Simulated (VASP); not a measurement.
# What spin-orbit coupling changes in Te2Au, part 3 of 4

Aim: run bands, DOS and a relaxation of Te2Au twice, without and with spin-orbit coupling. All runs use PBEsol. Left out of this account: 1 further run (fields: a reference on another mesh). The start is a cell from a database of measured crystal structures.

VASP 6.6.1, plane waves and PAW; the level of theory is named at each step.

Still holding for the runs below: This run has no spin polarisation. Its electron count is odd, so without a moment it is a metal by construction. The k-mesh is coarse for a metal.

So far. Step 3 (Bands along the symmetry lines (PBEsol + SOC)): There is no gap at this level. Without the coupling there was no gap either. The run took 2.8 times the core time, with 34 spinor bands against 24. Step 4 (Total and projected DOS (PBEsol)): Of the states within 0.3 eV of the Fermi level, the largest shares in the PAW spheres are Te p 40 % and Au d 13 %. The rest lies in smaller channels or between the spheres.

### Step 5. Density of states (PBEsol + SOC)

This step: PBEsol, spin-orbit coupling; plane waves and PAW (Te, Au) (VASP 6.6.1).

Here the states are counted by energy and projected on the atoms.

INCAR reads:

```
SYSTEM = Te2Au
PREC = Accurate
ENCUT = 400
EDIFF = 1E-06
NELM = 100
ISMEAR = -5
SIGMA = 0.05
LREAL = .FALSE.
ALGO = Normal
GGA = PS
LNONCOLLINEAR = .TRUE.
MAGMOM = 0 0 0 0 0 0 0 0 0
NBANDS = 34
GGA_COMPAT = .FALSE.
LASPH = .TRUE.
LSORBIT = .TRUE.
LMAXMIX = 4
LORBIT = 11
LWAVE = .FALSE.
LCHARG = .FALSE.
KPAR = 4
NEDOS = 2001
```

POSCAR reads:

```
Te2Au
1.0
    3.5973500000     -2.2073000000      0.0000000000
    3.5973500000      2.2073000000      0.0000000000
   -0.0033627501      0.0000000000      5.0702988849
Te Au
2 1
Direct
    0.6893500000      0.6893500000      0.2883300000
    0.3106500000      0.3106500000      0.7116700000
    0.0000000000      0.0000000000      0.0000000000
```

KPOINTS reads:

```
Automatic mesh
0
Gamma
7 7 5
0 0 0
```

PAW data sets: Te and Au (PBE family, release 64).

Launch:

```
mpirun -np 4 vasp_ncl
```

The program printed:

```text
[... set-up lines as in an earlier step ...]
 entering main loop
       N       E                     dE             d eps       ncg     rms          rms(c)
DAV:   1     0.999629148790E+02    0.99963E+02   -0.81348E+03  4920   0.934E+02
DAV:   2    -0.673712820708E+01   -0.10670E+03   -0.10070E+03  5844   0.194E+02
DAV:   3    -0.122688470533E+02   -0.55317E+01   -0.54173E+01  5866   0.424E+01
DAV:   4    -0.123574655834E+02   -0.88619E-01   -0.88773E-01  5858   0.603E+00
DAV:   5    -0.123593324391E+02   -0.18669E-02   -0.18747E-02  5876   0.862E-01    0.140E+01
DAV:   6    -0.117749095736E+02    0.58442E+00   -0.34000E+00  5094   0.206E+01    0.109E+01
DAV:   7    -0.117161199842E+02    0.58790E-01   -0.36228E-01  5080   0.638E+00    0.500E+00
DAV:   8    -0.117093165112E+02    0.68035E-02   -0.55967E-02  5206   0.177E+00    0.210E+00
DAV:   9    -0.117052533793E+02    0.40631E-02   -0.11450E-02  5442   0.110E+00    0.730E-01
DAV:  10    -0.117047077365E+02    0.54564E-03   -0.20032E-03  5544   0.404E-01    0.283E-01
DAV:  11    -0.117046650634E+02    0.42673E-04   -0.34211E-04  5320   0.111E-01    0.642E-02
DAV:  12    -0.117046546643E+02    0.10399E-04   -0.51581E-05  5622   0.526E-02    0.432E-02
DAV:  13    -0.117046540047E+02    0.65961E-06   -0.33901E-05  5412   0.148E-02    0.428E-02
DAV:  14    -0.117046498331E+02    0.41716E-05   -0.73681E-06  5090   0.212E-02    0.358E-02
DAV:  15    -0.117046508596E+02   -0.10264E-05   -0.32649E-05  3044   0.823E-03    0.134E-02
DAV:  16    -0.117046519595E+02   -0.11000E-05   -0.29105E-07  2556   0.512E-03    0.124E-02
DAV:  17    -0.117046524896E+02   -0.53008E-06   -0.11433E-07  2522   0.247E-03
   1 F= -.11704652E+02 E0= -.11704652E+02  d E =0.000000E+00  mag=    -0.0000    -0.0000    -0.0000
 [... a notice as in an earlier step ...]
```

Run time: 2.2 min. Hardware: 4 MPI ranks of AMD EPYC 7R43, shared host; peak memory 1.6 GiB; 8.5 min of CPU time.

Parts of OUTCAR (step 5):

```text
   NELECT =      23.0000    total number of electrons

 E-fermi :   7.2287

 k-point     1 :       0.0000    0.0000    0.0000
  band No.  band energies     occupation
    ...
     18       5.9495      1.00000
     19       6.1825      1.00000
     20       6.1825      1.00000
     21       7.2378      0.99971
     22       7.2378      0.99971
     23       7.2381      0.00000
     24       7.2381      0.00000
     25       8.1327      0.00000
     26       8.1327      0.00000
     27       9.8090      0.00000
    ...

  Total       -0.5265857     -2.2320519     -1.0654239      0.0000000      0.0000000     -0.5173714
  in kB      -10.4778456    -44.4127089    -21.1994897      0.0000000      0.0000000    -10.2945022
  external PRESSURE =     -25.3633481 kB  Pullay stress =       0.0000000 kB

 POSITION                                       TOTAL-FORCE (eV/Angst)
 -----------------------------------------------------------------------------------
      4.95870      0.00000      1.46192        -0.113429      0.000000      0.022060
      2.23264      0.00000      3.60838         0.113429      0.000000     -0.022060
      0.00000      0.00000      0.00000        -0.000000      0.000000      0.000000
 -----------------------------------------------------------------------------------
    total drift:                                0.000000      0.000000     -0.000000

  FREE ENERGIE OF THE ION-ELECTRON SYSTEM (eV)
  ---------------------------------------------------
  free  energy   TOTEN  =       -11.7046524896 eV

  energy  without entropy=      -11.7046524896  energy(sigma->0) =      -11.70465249

 Spin-Orbit-Coupling matrix elements
 Ion:    1  E_soc:     -0.2285135
 Ion:    2  E_soc:     -0.2285135
 Ion:    3  E_soc:     -0.5768647

 magnetization (y)
# of ion       s       p       d       tot
------------------------------------------
    1        0.000   0.000   0.000   0.000
    2        0.000   0.000   0.000   0.000
    3       -0.000   0.000  -0.000  -0.000
--------------------------------------------------
tot         -0.000   0.000  -0.000   0.000

[... 10 parts as in an earlier step ...]

[... 9 further parts left out ...]
```

This step gave:

```
SCF cycles             : 17
bands                  : 34
free energy (TOTEN)    : -11.70 eV
pressure               : -2.536 GPa
DOS at the Fermi level : 1.590 states/eV/cell
```

On-site spin-orbit energy by atom:

```
atom  on-site spin-orbit energy (eV)
 Te1                          -0.229
 Te2                          -0.229
 Au3                          -0.577
```

The density of states has structure finer than the step of the table below, so its rows give means over 0.5 eV, whole bins alone (the curve runs from -12.0 to 2.76 eV). Peaks (eV: height): total -6.24: 6.77, -5.88: 8.10, -4.89: 6.85, -3.83: 7.42; Au d -5.81: 4.45, -4.89: 3.82, -4.32: 3.76, -3.83: 4.93; Te p -6.24: 0.912, -5.88: 1.09, -2.27: 0.915, 0.99: 0.933; Au s -6.24: 0.283, -5.88: 0.262, -5.39: 0.226, -3.83: 0.310; Au p -4.89: 0.0718, -3.83: 0.0469, -2.69: 0.137, 0.14: 0.0563.

States under -12.0 eV and over 2.8 eV are left out. The density of states by energy, zero at the Fermi level; means over each step; values in states/eV/cell:

```
energy (eV)    total    Au d     Te p     Au s     Au p     Te s     Te d
      -11.5     1.64  0.0464   0.0164   0.0322   0.0165     1.04  0.00108
      -11.0     2.15  0.0799   0.0204   0.0260   0.0240     1.40  0.00132
      -10.5    0.508  0.0191  0.00511  0.00418  0.00581    0.343   1.8e-4
      -10.0   0.0127  2.4e-4   9.9e-5   7.3e-5   1.9e-4  0.00890        0
       -9.5        0       0        0        0        0        0        0
       -9.0        0       0        0        0        0        0        0
       -8.5        0       0        0        0        0        0        0
       -8.0        0       0        0        0        0        0        0
       -7.5        0       0        0        0        0        0        0
       -7.0  0.00322  8.9e-4   6.3e-4   3.8e-4   1.1e-5   3.7e-5   5.3e-6
       -6.5     2.05   0.943    0.315    0.124  0.00689   0.0232  0.00777
       -6.0     4.91    2.72    0.634    0.159   0.0218   0.0429   0.0155
       -5.5     4.42    2.42    0.587    0.154   0.0225   0.0804   0.0160
       -5.0     3.41    1.92    0.431   0.0770   0.0300   0.0649   0.0129
       -4.5     3.99    2.41    0.424    0.122   0.0240   0.0454   0.0184
       -4.0     4.36    2.90    0.342    0.144   0.0286   0.0559   0.0191
       -3.5     2.51    1.27    0.375    0.101   0.0457   0.0505   0.0122
       -3.0     2.28   0.727    0.584   0.0358   0.0931   0.0325   0.0139
       -2.5     2.75   0.643    0.841   0.0327    0.132   0.0463   0.0194
       -2.0     2.13   0.363    0.733   0.0297   0.0990   0.0505   0.0170
       -1.5     2.01   0.304    0.723   0.0359   0.0832   0.0547   0.0184
       -1.0     1.13   0.180    0.408   0.0286   0.0364   0.0359   0.0120
       -0.5     1.32   0.222    0.478   0.0272   0.0416   0.0400   0.0176
        0.0     1.60   0.233    0.624   0.0226   0.0535   0.0413   0.0220
        0.5     1.82   0.253    0.758   0.0250   0.0474   0.0420   0.0240
        1.0     2.04   0.261    0.917   0.0295   0.0415   0.0372   0.0260
        1.5     1.14   0.141    0.545   0.0143   0.0177   0.0157   0.0131
        2.0    0.210  0.0203   0.0918   0.0149  0.00276  0.00185  0.00529
        2.5    0.525  0.0197    0.110    0.112   0.0150   0.0149   0.0299
```

Force by atom:

```
atom  x (eV/Å)  y (eV/Å)  z (eV/Å)   size
 Te1    -0.113     0.000     0.022  0.116
 Te2     0.113     0.000    -0.022  0.116
 Au3     0.000     0.000     0.000  0.000
```

The DOS at the Fermi level goes from 1.58 to 1.59 states/eV/cell, a number that is sensitive to the mesh. The run took 2.9 times the core time, with 34 spinor bands against 24. Of the states within 0.3 eV of the Fermi level, the largest shares in the PAW spheres are Te p 39 % and Au d 15 %. The rest lies in smaller channels or between the spheres.

### Step 6. Full relaxation (PBEsol)

This step: PBEsol; plane waves and PAW (Te, Au) (VASP 6.6.1).

Last, the cell itself: ISIF = 3 frees volume, shape and positions, first without the coupling.

INCAR reads:

```
SYSTEM = Te2Au
PREC = Accurate
ENCUT = 400
EDIFF = 1E-06
NELM = 100
ISMEAR = -1
SIGMA = 0.05
LREAL = .FALSE.
ALGO = Normal
GGA = PS
NBANDS = 17
LASPH = .TRUE.
LORBIT = 11
LWAVE = .FALSE.
LCHARG = .FALSE.
KPAR = 4
IBRION = 2
NSW = 60
ISIF = 3
EDIFFG = -0.01
```

POSCAR is that of step 5.

KPOINTS is that of step 5.

Launch:

```
mpirun -np 4 vasp_std
```

The program printed:

```text
[... set-up lines as in an earlier step ...]
 entering main loop
       N       E                     dE             d eps       ncg     rms          rms(c)
DAV:   1     0.925557133106E+02    0.92556E+02   -0.82134E+03  2504   0.902E+02
DAV:   2    -0.824679021840E+01   -0.10080E+03   -0.98435E+02  3099   0.185E+02
DAV:   3    -0.117710181617E+02   -0.35242E+01   -0.34872E+01  2843   0.356E+01
DAV:   4    -0.118199620624E+02   -0.48944E-01   -0.48920E-01  3402   0.449E+00
DAV:   5    -0.118206910700E+02   -0.72901E-03   -0.72898E-03  2992   0.432E-01    0.130E+01
DAV:   6    -0.112699305245E+02    0.55076E+00   -0.41049E+00  2526   0.194E+01    0.973E+00
DAV:   7    -0.112043964794E+02    0.65534E-01   -0.35743E-01  2518   0.615E+00    0.437E+00
DAV:   8    -0.111967101056E+02    0.76864E-02   -0.48667E-02  2611   0.133E+00    0.109E+00
DAV:   9    -0.111941586965E+02    0.25514E-02   -0.98475E-03  2628   0.995E-01    0.443E-01
DAV:  10    -0.111941051629E+02    0.53534E-04   -0.84828E-04  2864   0.184E-01    0.124E-01
DAV:  11    -0.111940625664E+02    0.42597E-04   -0.12304E-04  2924   0.100E-01    0.397E-02
DAV:  12    -0.111940599595E+02    0.26069E-05   -0.36695E-05  2809   0.490E-02    0.282E-02
DAV:  13    -0.111940598041E+02    0.15541E-06   -0.14171E-06  1717   0.881E-03
   1 F= -.11194060E+02 E0= -.11187881E+02  d E =-.111941E+02
 curvature:   0.00 expect dE= 0.000E+00 dE for cont linesearch  0.000E+00
 trial: gam= 0.00000 g(F)=  0.166E-02 g(S)=  0.111E+00 ort = 0.000E+00 (trialstep = 0.100E+01)
 search vector abs. value=  0.113E+00
 bond charge predicted
       N       E                     dE             d eps       ncg     rms          rms(c)
DAV:   1    -0.120505428452E+02   -0.85648E+00   -0.15874E+01  2509   0.328E+01    0.591E+00
DAV:   2    -0.113457483427E+02    0.70479E+00   -0.35932E+00  2554   0.187E+01    0.272E+00
DAV:   3    -0.112681215054E+02    0.77627E-01   -0.18739E-01  2627   0.413E+00    0.129E+00
DAV:   4    -0.112459447098E+02    0.22177E-01   -0.66357E-02  2690   0.140E+00    0.459E-01
DAV:   5    -0.112434106801E+02    0.25340E-02   -0.10511E-02  2941   0.718E-01    0.707E-01
DAV:   6    -0.112437655706E+02   -0.35489E-03   -0.12627E-03  2862   0.267E-01    0.420E-01
DAV:   7    -0.112435572366E+02    0.20833E-03   -0.44076E-04  2516   0.212E-01    0.150E-01
DAV:   8    -0.112435561816E+02    0.10551E-05   -0.11528E-04  2827   0.728E-02    0.292E-02
DAV:   9    -0.112435565831E+02   -0.40151E-06   -0.44090E-06  2807   0.147E-02
   2 F= -.11243557E+02 E0= -.11237287E+02  d E =-.494968E-01
[... from here on, the cycles between the ionic steps are left out ...]
   3 F= -.11245180E+02 E0= -.11238939E+02  d E =-.511201E-01
   4 F= -.11263640E+02 E0= -.11257824E+02  d E =-.184602E-01
   5 F= -.11264275E+02 E0= -.11258654E+02  d E =-.190950E-01
   6 F= -.11280054E+02 E0= -.11275423E+02  d E =-.157794E-01
   7 F= -.11288476E+02 E0= -.11284307E+02  d E =-.242007E-01
   8 F= -.11292220E+02 E0= -.11288842E+02  d E =-.374448E-02
   9 F= -.11292574E+02 E0= -.11289099E+02  d E =-.409826E-02
  10 F= -.11294101E+02 E0= -.11290511E+02  d E =-.152735E-02
  11 F= -.11294103E+02 E0= -.11290503E+02  d E =-.152869E-02
  12 F= -.11295494E+02 E0= -.11291672E+02  d E =-.139131E-02
  13 F= -.11295946E+02 E0= -.11291693E+02  d E =-.184342E-02
  14 F= -.11295992E+02 E0= -.11291857E+02  d E =-.188898E-02
  15 F= -.11296530E+02 E0= -.11292234E+02  d E =-.538473E-03
  16 F= -.11297095E+02 E0= -.11292300E+02  d E =-.110316E-02
  17 F= -.11297010E+02 E0= -.11292119E+02  d E =0.850419E-04
  18 F= -.11297150E+02 E0= -.11292320E+02  d E =-.553395E-04
 curvature:  -0.49 expect dE=-0.180E-04 dE for cont linesearch -0.367E-07
 trial: gam= 0.26554 g(F)=  0.175E-04 g(S)=  0.197E-04 ort =-0.449E-05 (trialstep = 0.141E+01)
 search vector abs. value=  0.536E-04
 bond charge predicted
       N       E                     dE             d eps       ncg     rms          rms(c)
DAV:   1    -0.112972350485E+02   -0.85678E-04   -0.36184E-03  2521   0.375E-01    0.393E-02
DAV:   2    -0.112971955903E+02    0.39458E-04   -0.12782E-04  2920   0.910E-02    0.175E-02
DAV:   3    -0.112971835001E+02    0.12090E-04   -0.18028E-05  2841   0.287E-02    0.788E-03
DAV:   4    -0.112971819953E+02    0.15048E-05   -0.53096E-06  2735   0.145E-02    0.552E-03
DAV:   5    -0.112971820305E+02   -0.35196E-07   -0.22273E-07  1295   0.303E-03
  19 F= -.11297182E+02 E0= -.11292337E+02  d E =-.319242E-04
 trial-energy change:   -0.000032  1 .order   -0.000033   -0.000051   -0.000016
 step:   2.0730(harm=  2.0730)  dis= 0.00180  next Energy=   -11.297187 (dE=-0.373E-04)
 reached required accuracy - stopping structural energy minimisation
```

Wall time 4.8 min (4 MPI ranks); peak memory 0.8 GiB.

From OUTCAR (step 6):

```text
   k-points           NKPTS =     72   k-points in BZ     NKDIM =     72   number of bands    NBANDS=     17

   NELECT =      23.0000    total number of electrons

 E-fermi :   7.8950

 k-point     1 :       0.0000    0.0000    0.0000
  band No.  band energies     occupation
    ...
      8       4.1729      2.00000
      9       7.2580      1.99999
     10       7.4053      1.99989
     11       7.7310      1.92745
     12       7.7532      1.88925
     13       8.9661      0.00000
     14      10.8891      0.00000
     15      11.0752      0.00000
     16      13.5199      0.00000
     17      14.0110      0.00000

  Total        0.0026640     -0.0144141     -0.0058064      0.0000000      0.0000000     -0.0071048
  in kB        0.0560992     -0.3035378     -0.1222740      0.0000000      0.0000000     -0.1496156
  external PRESSURE =      -0.1232375 kB  Pullay stress =       0.0000000 kB

 POSITION                                       TOTAL-FORCE (eV/Angst)
 -----------------------------------------------------------------------------------
      4.85540      0.00000      1.49928        -0.006276      0.000000      0.004359
      2.35659      0.00000      3.63735         0.006276      0.000000     -0.004359
      0.00000      0.00000      0.00000        -0.000000      0.000000      0.000000
 -----------------------------------------------------------------------------------
    total drift:                                0.000000     -0.000000     -0.000000

  FREE ENERGIE OF THE ION-ELECTRON SYSTEM (eV)
  ---------------------------------------------------
  free  energy   TOTEN  =       -11.2971820305 eV

  energy  without entropy=      -11.2874928633  energy(sigma->0) =      -11.29233745

 reached required accuracy - stopping structural energy minimisation

[... 6 parts as in an earlier step ...]

[... 10 further parts left out ...]
```

The run keeps the 4 symmetry operations of its start, so it cannot find a distortion of lower symmetry.

Step by step:

```
step  energy less that of the first step (eV)  largest force (eV/Å)  pressure (GPa)  volume (Å³)
   1                                   0.0000                0.1312           -2.45        80.52
   2                                  -0.0495                0.3420            1.60        75.80
   3                                  -0.0511                0.3100            0.93        76.46
   4                                  -0.0696                0.2262            0.02        76.73
   5                                  -0.0702                0.2177           -0.13        76.78
   6                                  -0.0860                0.1541           -0.23        76.69
   7                                  -0.0944                0.0698           -0.25        76.54
   8                                  -0.0982                0.1202            0.43        75.97
   9                                  -0.0985                0.1077            0.27        76.09
  10                                  -0.1000                0.0679           -0.24        76.49
  11                                  -0.1000                0.0669           -0.31        76.51
  12                                  -0.1014                0.0599           -0.17        76.28
  13                                  -0.1019                0.0684            0.09        75.95
  14                                  -0.1019                0.0644            0.03        76.02
  15                                  -0.1025                0.0438            0.05        76.02
  16                                  -0.1030                0.0207            0.11        76.00
  17                                  -0.1029                0.0022           -0.23        76.30
  18                                  -0.1031                0.0135           -0.04        76.11
  19                                  -0.1031                0.0076           -0.01        76.08
```

```
     cell as run  before  after  change
           a (Å)   4.221  4.151  -1.7 %
           b (Å)   4.221  4.151  -1.7 %
           c (Å)   5.070  5.106  +0.7 %
           α (°)   90.03  89.61  -0.5 %
           β (°)   90.03  89.61  -0.5 %
           γ (°)   63.07  59.87  -5.1 %
volume (Å³/atom)   26.84  25.36  -5.5 %
```

The atoms that moved most (Å, as changes of fractional coordinates times the final cell):

```
atom      dx     dy      dz  length
 Te1  -0.109  0.000   0.006   0.109
 Te2   0.109  0.000  -0.006   0.109
```

The relaxed structure:

```xyz
3
Lattice="3.5967 -2.0713 0.0151 3.5967 2.0713 0.0151 0.0185 0.0000 5.1063" Properties=species:S:1:pos:R:3 pbc="T T T"
Te    4.8554    0.0000    1.4993
Te    2.3566    0.0000    3.6373
Au    0.0000    0.0000    0.0000
```

This step gave:

```
bands                           : 17
free energy (TOTEN)             : -11.30 eV
energy at zero smearing         : -11.29 eV
Fermi energy                    : 7.895 eV
pressure                        : -0.01232 GPa
SCF cycles over all ionic steps : 124
```

It ends with a largest force of 0.008 eV/Å and a pressure of -0.01 GPa.

(Part 3 of 4 ends here.)

[Lines on the potential files, build, host, timing and source positions are cut from VASP's logs without a mark.]

[Logs are printed without paths, hosts, clocks, repeated set-up lines and the standing remarks that a program may print on its own settings, such as how far it seeks lower states.]

[Hosts, paths, dates, database ids (printed as entryN), source tags and the programs' standing remarks are cut or masked in the printed files.]

[A measured line is paired with the nearest computed mode of its activity, which favours agreement.]

[In band tables of VASP the shares of atoms and orbitals are scaled to a sum of 1 inside the atoms' spheres.]
